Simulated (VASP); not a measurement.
# CaWO4 (scheelite): input slips in a band-gap run and what they do, part 2 of 2

Some runs for the gap of CaWO4 (scheelite) get a fault in the input on purpose. Which of them show, and how? The starting structure is a measured crystal structure from the Crystallography Open Database. The atoms were first relaxed with LDA in that cell, in a run that isn't shown, and the relaxed structure is the one below.

VASP 6.6.1.

Results so far: reference 3.967 eV.

## Step 5: Bands with a wide metal-type smearing

Level of this step: LDA; plane waves and PAW (W, Ca_sv, O) (VASP).

A slip made on purpose: a wide metal-type smearing. Against step 2 the input has ISMEAR = 1 and SIGMA = 1 (also changed: NELM).

File INCAR:

```
SYSTEM = CaWO4
PREC = Accurate
ENCUT = 460
EDIFF = 1E-06
NELM = 60
ISMEAR = 1
SIGMA = 1
LREAL = .FALSE.
ALGO = Normal
GGA = CA
NBANDS = 68
LASPH = .TRUE.
LORBIT = 11
LWAVE = .FALSE.
LCHARG = .FALSE.
KPAR = 8
NCORE = 2
```

File POSCAR:

```
CaWO4
1.0
   -5.2427000000      0.0000000000      0.0000000000
    0.0000000000      5.2427000000      0.0000000000
    2.6213500000     -2.6213500000     -5.6860000000
W Ca O
2 2 8
Direct
    0.5000000000      0.5000000000      0.0000000000
    0.2500000000      0.7500000000      0.5000000000
    0.0000000000      0.0000000000      0.0000000000
    0.7500000000      0.2500000000      0.5000000000
    0.5786155858      0.9897645499      0.6730497208
    0.4332851709      0.8286155858      0.1730497208
    0.0944341350      0.6832851709      0.6730497208
    0.7397645499      0.3444341350      0.1730497208
    0.1713844142      0.2602354501      0.8269502792
    0.3167148291      0.4213844142      0.3269502792
    0.6555658650      0.5667148291      0.8269502792
    0.0102354501      0.9055658650      0.3269502792
```

File KPOINTS:

```
Automatic mesh
0
Gamma
4 4 4
0 0 0
```

File KPOINTS_OPT:

```
Line mode
8
Line-mode
Reciprocal
  0.00000000   0.00000000   0.00000000 GAMMA
 -0.50000000   0.50000000   0.00000000 X

 -0.50000000   0.50000000   0.00000000 X
 -0.39373107   0.60626893  -0.10626893 Y

 -0.39373107   0.60626893  -0.10626893 Y
  0.00000000   0.60626893  -0.30313447 S

  0.00000000   0.60626893  -0.30313447 S
  0.00000000   0.00000000   0.00000000 GAMMA

  0.00000000   0.00000000   0.00000000 GAMMA
  0.00000000   0.00000000   0.50000000 Z

  0.00000000   0.00000000   0.50000000 Z
  0.00000000   0.39373107   0.30313447 S1

  0.00000000   0.39373107   0.30313447 S1
  0.00000000   0.50000000   0.00000000 N

  0.00000000   0.50000000   0.00000000 N
 -0.50000000   0.50000000   0.25000000 P

 -0.50000000   0.50000000   0.25000000 P
 -0.39373107   0.39373107   0.50000000 Y1

 -0.39373107   0.39373107   0.50000000 Y1
  0.00000000   0.00000000   0.50000000 Z

 -0.50000000   0.50000000   0.00000000 X
 -0.50000000   0.50000000   0.25000000 P
```

Potentials, in the order of the species: W, Ca_sv and O (LDA family, release 64).

Started as:

```sh
$ mpirun -np 16 vasp_std
```

What it wrote:

```text
[... set-up lines as in an earlier step ...]
 entering main loop
       N       E                     dE             d eps       ncg     rms          rms(c)
DAV:   1     0.578869813403E+03    0.57887E+03   -0.37247E+04  1904   0.105E+03
DAV:   2    -0.830647543334E+02   -0.66193E+03   -0.62424E+03  2172   0.312E+02
DAV:   3    -0.130811547588E+03   -0.47747E+02   -0.47253E+02  2424   0.857E+01
DAV:   4    -0.132019715535E+03   -0.12082E+01   -0.11992E+01  2876   0.111E+01
[...]
DAV:  12    -0.110058756501E+03    0.81299E-04   -0.30757E-04  2456   0.915E-02    0.519E-02
DAV:  13    -0.110058764590E+03   -0.80887E-05   -0.43526E-05  2204   0.252E-02    0.238E-02
DAV:  14    -0.110058764410E+03    0.17990E-06   -0.40598E-06  2204   0.970E-03
   1 F= -.11005876E+03 E0= -.11024097E+03  d E =0.546611E+00
 Start KPOINTS_OPT (optional k-point list driver)
k-point batch [1-14\88]
       N       E                     dE             ncg
DAV:   1     0.512217652697E+03   -0.19963E+05     1904
DAV:   2    -0.825233209529E+04   -0.87645E+04     2148
DAV:   3    -0.891979035315E+04   -0.66746E+03     2376
DAV:   4    -0.894059738316E+04   -0.20807E+02     2888
DAV:   5    -0.894099392026E+04   -0.39654E+00     2364
DAV:   6    -0.894099768005E+04   -0.37598E-02     2572
DAV:   7    -0.894099772699E+04   -0.46948E-04     2336
DAV:   8    -0.894099772879E+04   -0.17928E-05     1972
DAV:   9    -0.894099772887E+04   -0.80492E-07     1272
[...]
k-point batch [85-88\88]
       N       E                     dE             ncg
DAV:   1     0.169630332810E+05   -0.82273E+04      544
DAV:   2     0.144651310147E+05   -0.24979E+04      632
DAV:   3     0.142814927652E+05   -0.18364E+03      672
DAV:   4     0.142761626507E+05   -0.53301E+01      792
DAV:   5     0.142760693696E+05   -0.93281E-01      680
DAV:   6     0.142760688417E+05   -0.52798E-03      656
DAV:   7     0.142760688314E+05   -0.10263E-04      648
DAV:   8     0.142760688310E+05   -0.44244E-06      548
```

Elapsed: 30 s, on 16 MPI ranks of Intel Xeon 6975P-C (Granite Rapids), shared host; peak memory 4.2 GiB; 7.4 min of CPU time.

Parts of OUTCAR (step 5):

```text
  Total       -5.5182814     -5.5182814     -5.9105618     -0.0000000      0.0000000     -0.0000000
  in kB      -56.5714824    -56.5714824    -60.5930027     -0.0000001      0.0000000     -0.0000000
  external PRESSURE =     -57.9119892 kB  Pullay stress =       0.0000000 kB

 POSITION                                       TOTAL-FORCE (eV/Angst)
 -----------------------------------------------------------------------------------
     -2.62135      2.62135      0.00000         0.000000      0.000000      0.000000
      0.00000      2.62135     -2.84300        -0.000000      0.000000      0.000000
      0.00000      0.00000      0.00000         0.000000      0.000000      0.000000
     -2.62135      0.00000     -2.84300        -0.000000      0.000000      0.000000
     -1.26921      3.42474     -3.82696        -0.004450      0.021298     -0.034355
     -1.81796      3.89056     -0.98396         0.021298      0.004450     -0.034355
      1.26921      1.81796     -3.82696         0.004450     -0.021298     -0.034355
     -3.42474      1.35214     -0.98396        -0.021298     -0.004450     -0.034355
      1.26921     -0.80339     -4.70204         0.004450     -0.021298      0.034355
     -0.80339      1.35214     -1.85904        -0.021298     -0.004450      0.034355
     -1.26921      0.80339     -4.70204        -0.004450      0.021298      0.034355
      0.80339      3.89056     -1.85904         0.021298      0.004450      0.034355
 -----------------------------------------------------------------------------------
    total drift:                                0.000000     -0.000000     -0.000000

  FREE ENERGIE OF THE ION-ELECTRON SYSTEM (eV)
  ---------------------------------------------------
  free  energy   TOTEN  =      -110.0587644102 eV

  energy  without entropy=     -110.6053749887  energy(sigma->0) =     -110.24096794

[... 2 parts as in an earlier step ...]

[... 1 further part left out ...]
[key lines of the parts left out:]
E-fermi :   1.6355
```

With a wide metal-type smearing the gap is 3.986 eV, +0.019 eV from the reference.

## Step 6: Bands with one electron missing

A slip made on purpose: one electron missing. Against step 2 the input has NELECT = 79 (also changed: NELM).

INCAR, as its differences from that of step 5:

```diff
@@ -5,4 +5,4 @@
 NELM = 60
-ISMEAR = 1
-SIGMA = 1
+ISMEAR = 0
+SIGMA = 0.03
 LREAL = .FALSE.
@@ -17 +17,2 @@
 NCORE = 2
+NELECT = 79
```

POSCAR is that of step 5.

KPOINTS is that of step 5.

KPOINTS_OPT is that of step 5.

Started as:

```sh
$ mpirun -np 16 vasp_std
```

What it wrote:

```text
[... set-up lines as in an earlier step ...]
 entering main loop
       N       E                     dE             d eps       ncg     rms          rms(c)
DAV:   1     0.565715508153E+03    0.56572E+03   -0.36413E+04  1904   0.103E+03
DAV:   2    -0.830552405276E+02   -0.64877E+03   -0.61561E+03  2172   0.308E+02
DAV:   3    -0.129842570186E+03   -0.46787E+02   -0.46193E+02  2424   0.843E+01
DAV:   4    -0.131040879453E+03   -0.11983E+01   -0.11892E+01  2876   0.110E+01
DAV:   5    -0.131065351021E+03   -0.24472E-01   -0.24467E-01  2412   0.133E+00BRMIX: very serious problems
 the old and the new charge density differ
 old charge density:    80.00000 new   79.00000
BRMIX: very serious problems
 the old and the new charge density differ
 old charge density:    80.00000 new   79.00000
BRMIX: very serious problems
 the old and the new charge density differ
 old charge density:    80.00000 new   79.00000
BRMIX: very serious problems
 the old and the new charge density differ
 old charge density:    80.00000 new   79.00000
BRMIX: very serious problems
 the old and the new charge density differ
[...]
DAV:  14    -0.111381120363E+03   -0.12029E-06   -0.31613E-06  2096   0.936E-03
   1 F= -.11138112E+03 E0= -.11137789E+03  d E =-.646680E-02
 Start KPOINTS_OPT (optional k-point list driver)
k-point batch [1-14\88]
       N       E                     dE             ncg
DAV:   1     0.180134108361E+03   -0.19938E+05     1904
DAV:   2    -0.839537552714E+04   -0.85755E+04     2140
DAV:   3    -0.904625590113E+04   -0.65088E+03     2400
DAV:   4    -0.906637270887E+04   -0.20117E+02     2872
DAV:   5    -0.906677553349E+04   -0.40282E+00     2392
DAV:   6    -0.906677934909E+04   -0.38156E-02     2572
DAV:   7    -0.906677940143E+04   -0.52347E-04     2360
DAV:   8    -0.906677940311E+04   -0.16810E-05     1932
DAV:   9    -0.906677940320E+04   -0.86657E-07     1264
[...]
k-point batch [85-88\88]
       N       E                     dE             ncg
DAV:   1     0.165446938226E+05   -0.81881E+04      544
DAV:   2     0.141017909214E+05   -0.24429E+04      632
DAV:   3     0.139229276332E+05   -0.17886E+03      672
DAV:   4     0.139178605672E+05   -0.50671E+01      784
DAV:   5     0.139177693392E+05   -0.91228E-01      688
DAV:   6     0.139177688308E+05   -0.50839E-03      672
DAV:   7     0.139177688211E+05   -0.97362E-05      644
DAV:   8     0.139177688206E+05   -0.48883E-06      568
```

Run time: 29 s. Hardware: 16 MPI ranks; peak memory 4.2 GiB; 7.3 min of CPU time.

OUTCAR, selected parts (step 6):

```text
  Total      -12.5444481    -12.5444481    -12.3148067      0.0000000      0.0000000     -0.0000000
  in kB     -128.6012744   -128.6012744   -126.2470716      0.0000002      0.0000000     -0.0000000
  external PRESSURE =    -127.8165401 kB  Pullay stress =       0.0000000 kB

 POSITION                                       TOTAL-FORCE (eV/Angst)
 -----------------------------------------------------------------------------------
     -2.62135      2.62135      0.00000        -0.000000      0.000000      0.000000
      0.00000      2.62135     -2.84300        -0.000000      0.000000      0.000000
      0.00000      0.00000      0.00000        -0.000000      0.000000      0.000000
     -2.62135      0.00000     -2.84300        -0.000000      0.000000      0.000000
     -1.26921      3.42474     -3.82696         0.003058      0.077739     -0.192437
     -1.81796      3.89056     -0.98396         0.077739     -0.003058     -0.192437
      1.26921      1.81796     -3.82696        -0.003058     -0.077739     -0.192437
     -3.42474      1.35214     -0.98396        -0.077739      0.003058     -0.192437
      1.26921     -0.80339     -4.70204        -0.003058     -0.077739      0.192437
     -0.80339      1.35214     -1.85904        -0.077739      0.003058      0.192437
     -1.26921      0.80339     -4.70204         0.003058      0.077739      0.192437
      0.80339      3.89056     -1.85904         0.077739     -0.003058      0.192437
 -----------------------------------------------------------------------------------
    total drift:                                0.000000     -0.000000     -0.000000

  FREE ENERGIE OF THE ION-ELECTRON SYSTEM (eV)
  ---------------------------------------------------
  free  energy   TOTEN  =      -111.3811203635 eV

  energy  without entropy=     -111.3746535631  energy(sigma->0) =     -111.37788696

[... 2 parts as in an earlier step ...]

[... 1 further part left out ...]
[key lines of the parts left out:]
E-fermi :   0.8242
```

With one electron missing there is no gap to read, since by its occupations the run counts as a metal (its levels may still leave one).

## Step 7: The runs compared

| run | ended | gap (eV) | change (eV) | core minutes |
| --- | --- | --- | --- | --- |
| reference | converged | 3.967 | - | 7.2 |
| a hybrid's name typed into the meta-GGA tag | stopped by VASP | - | - | 2.29 |
| no empty bands | converged | - | - | 1.65 |
| a wide metal-type smearing | converged | 3.986 | 0.019 | 8.0 |
| one electron missing | converged | none | - | 7.73 |

Core minutes are wall time times ranks of the run shown, on a shared host.

## Step 8: Summary of results

- reference gap: 3.967 eV
- gap with a wide metal-type smearing: 3.986 eV
- gap with one electron missing: none to read from the occupations
- run with a hybrid's name typed into the meta-GGA tag: stopped by VASP
- run with no empty bands: converged

**Reading.** VASP stopped by itself in the run with a hybrid's name typed into the meta-GGA tag. The run without empty bands converged, and still can't show a gap. Finished, but with signs in the output that stand out against the reference: a wide metal-type smearing, with the gap changed by +0.02 eV (signs: a large entropy term in the energy); one electron missing, with no gap to read, since by its occupations the run counts as a metal (its levels may still leave one) (signs: a warning on the charge density, a stress of up to 12.9 GPa and forces of up to 0.21 eV/Å). Further runs on this material are not shown.

[Lines on the potential files, build, host, timing and source positions are cut from VASP's logs without a mark.]

[Logs are printed without paths, hosts, clocks, repeated set-up lines and the standing remarks that a program may print on its own settings, such as how far it seeks lower states.]

[Hosts, paths, dates, database ids (printed as entryN), source tags and the programs' standing remarks are cut or masked in the printed files.]
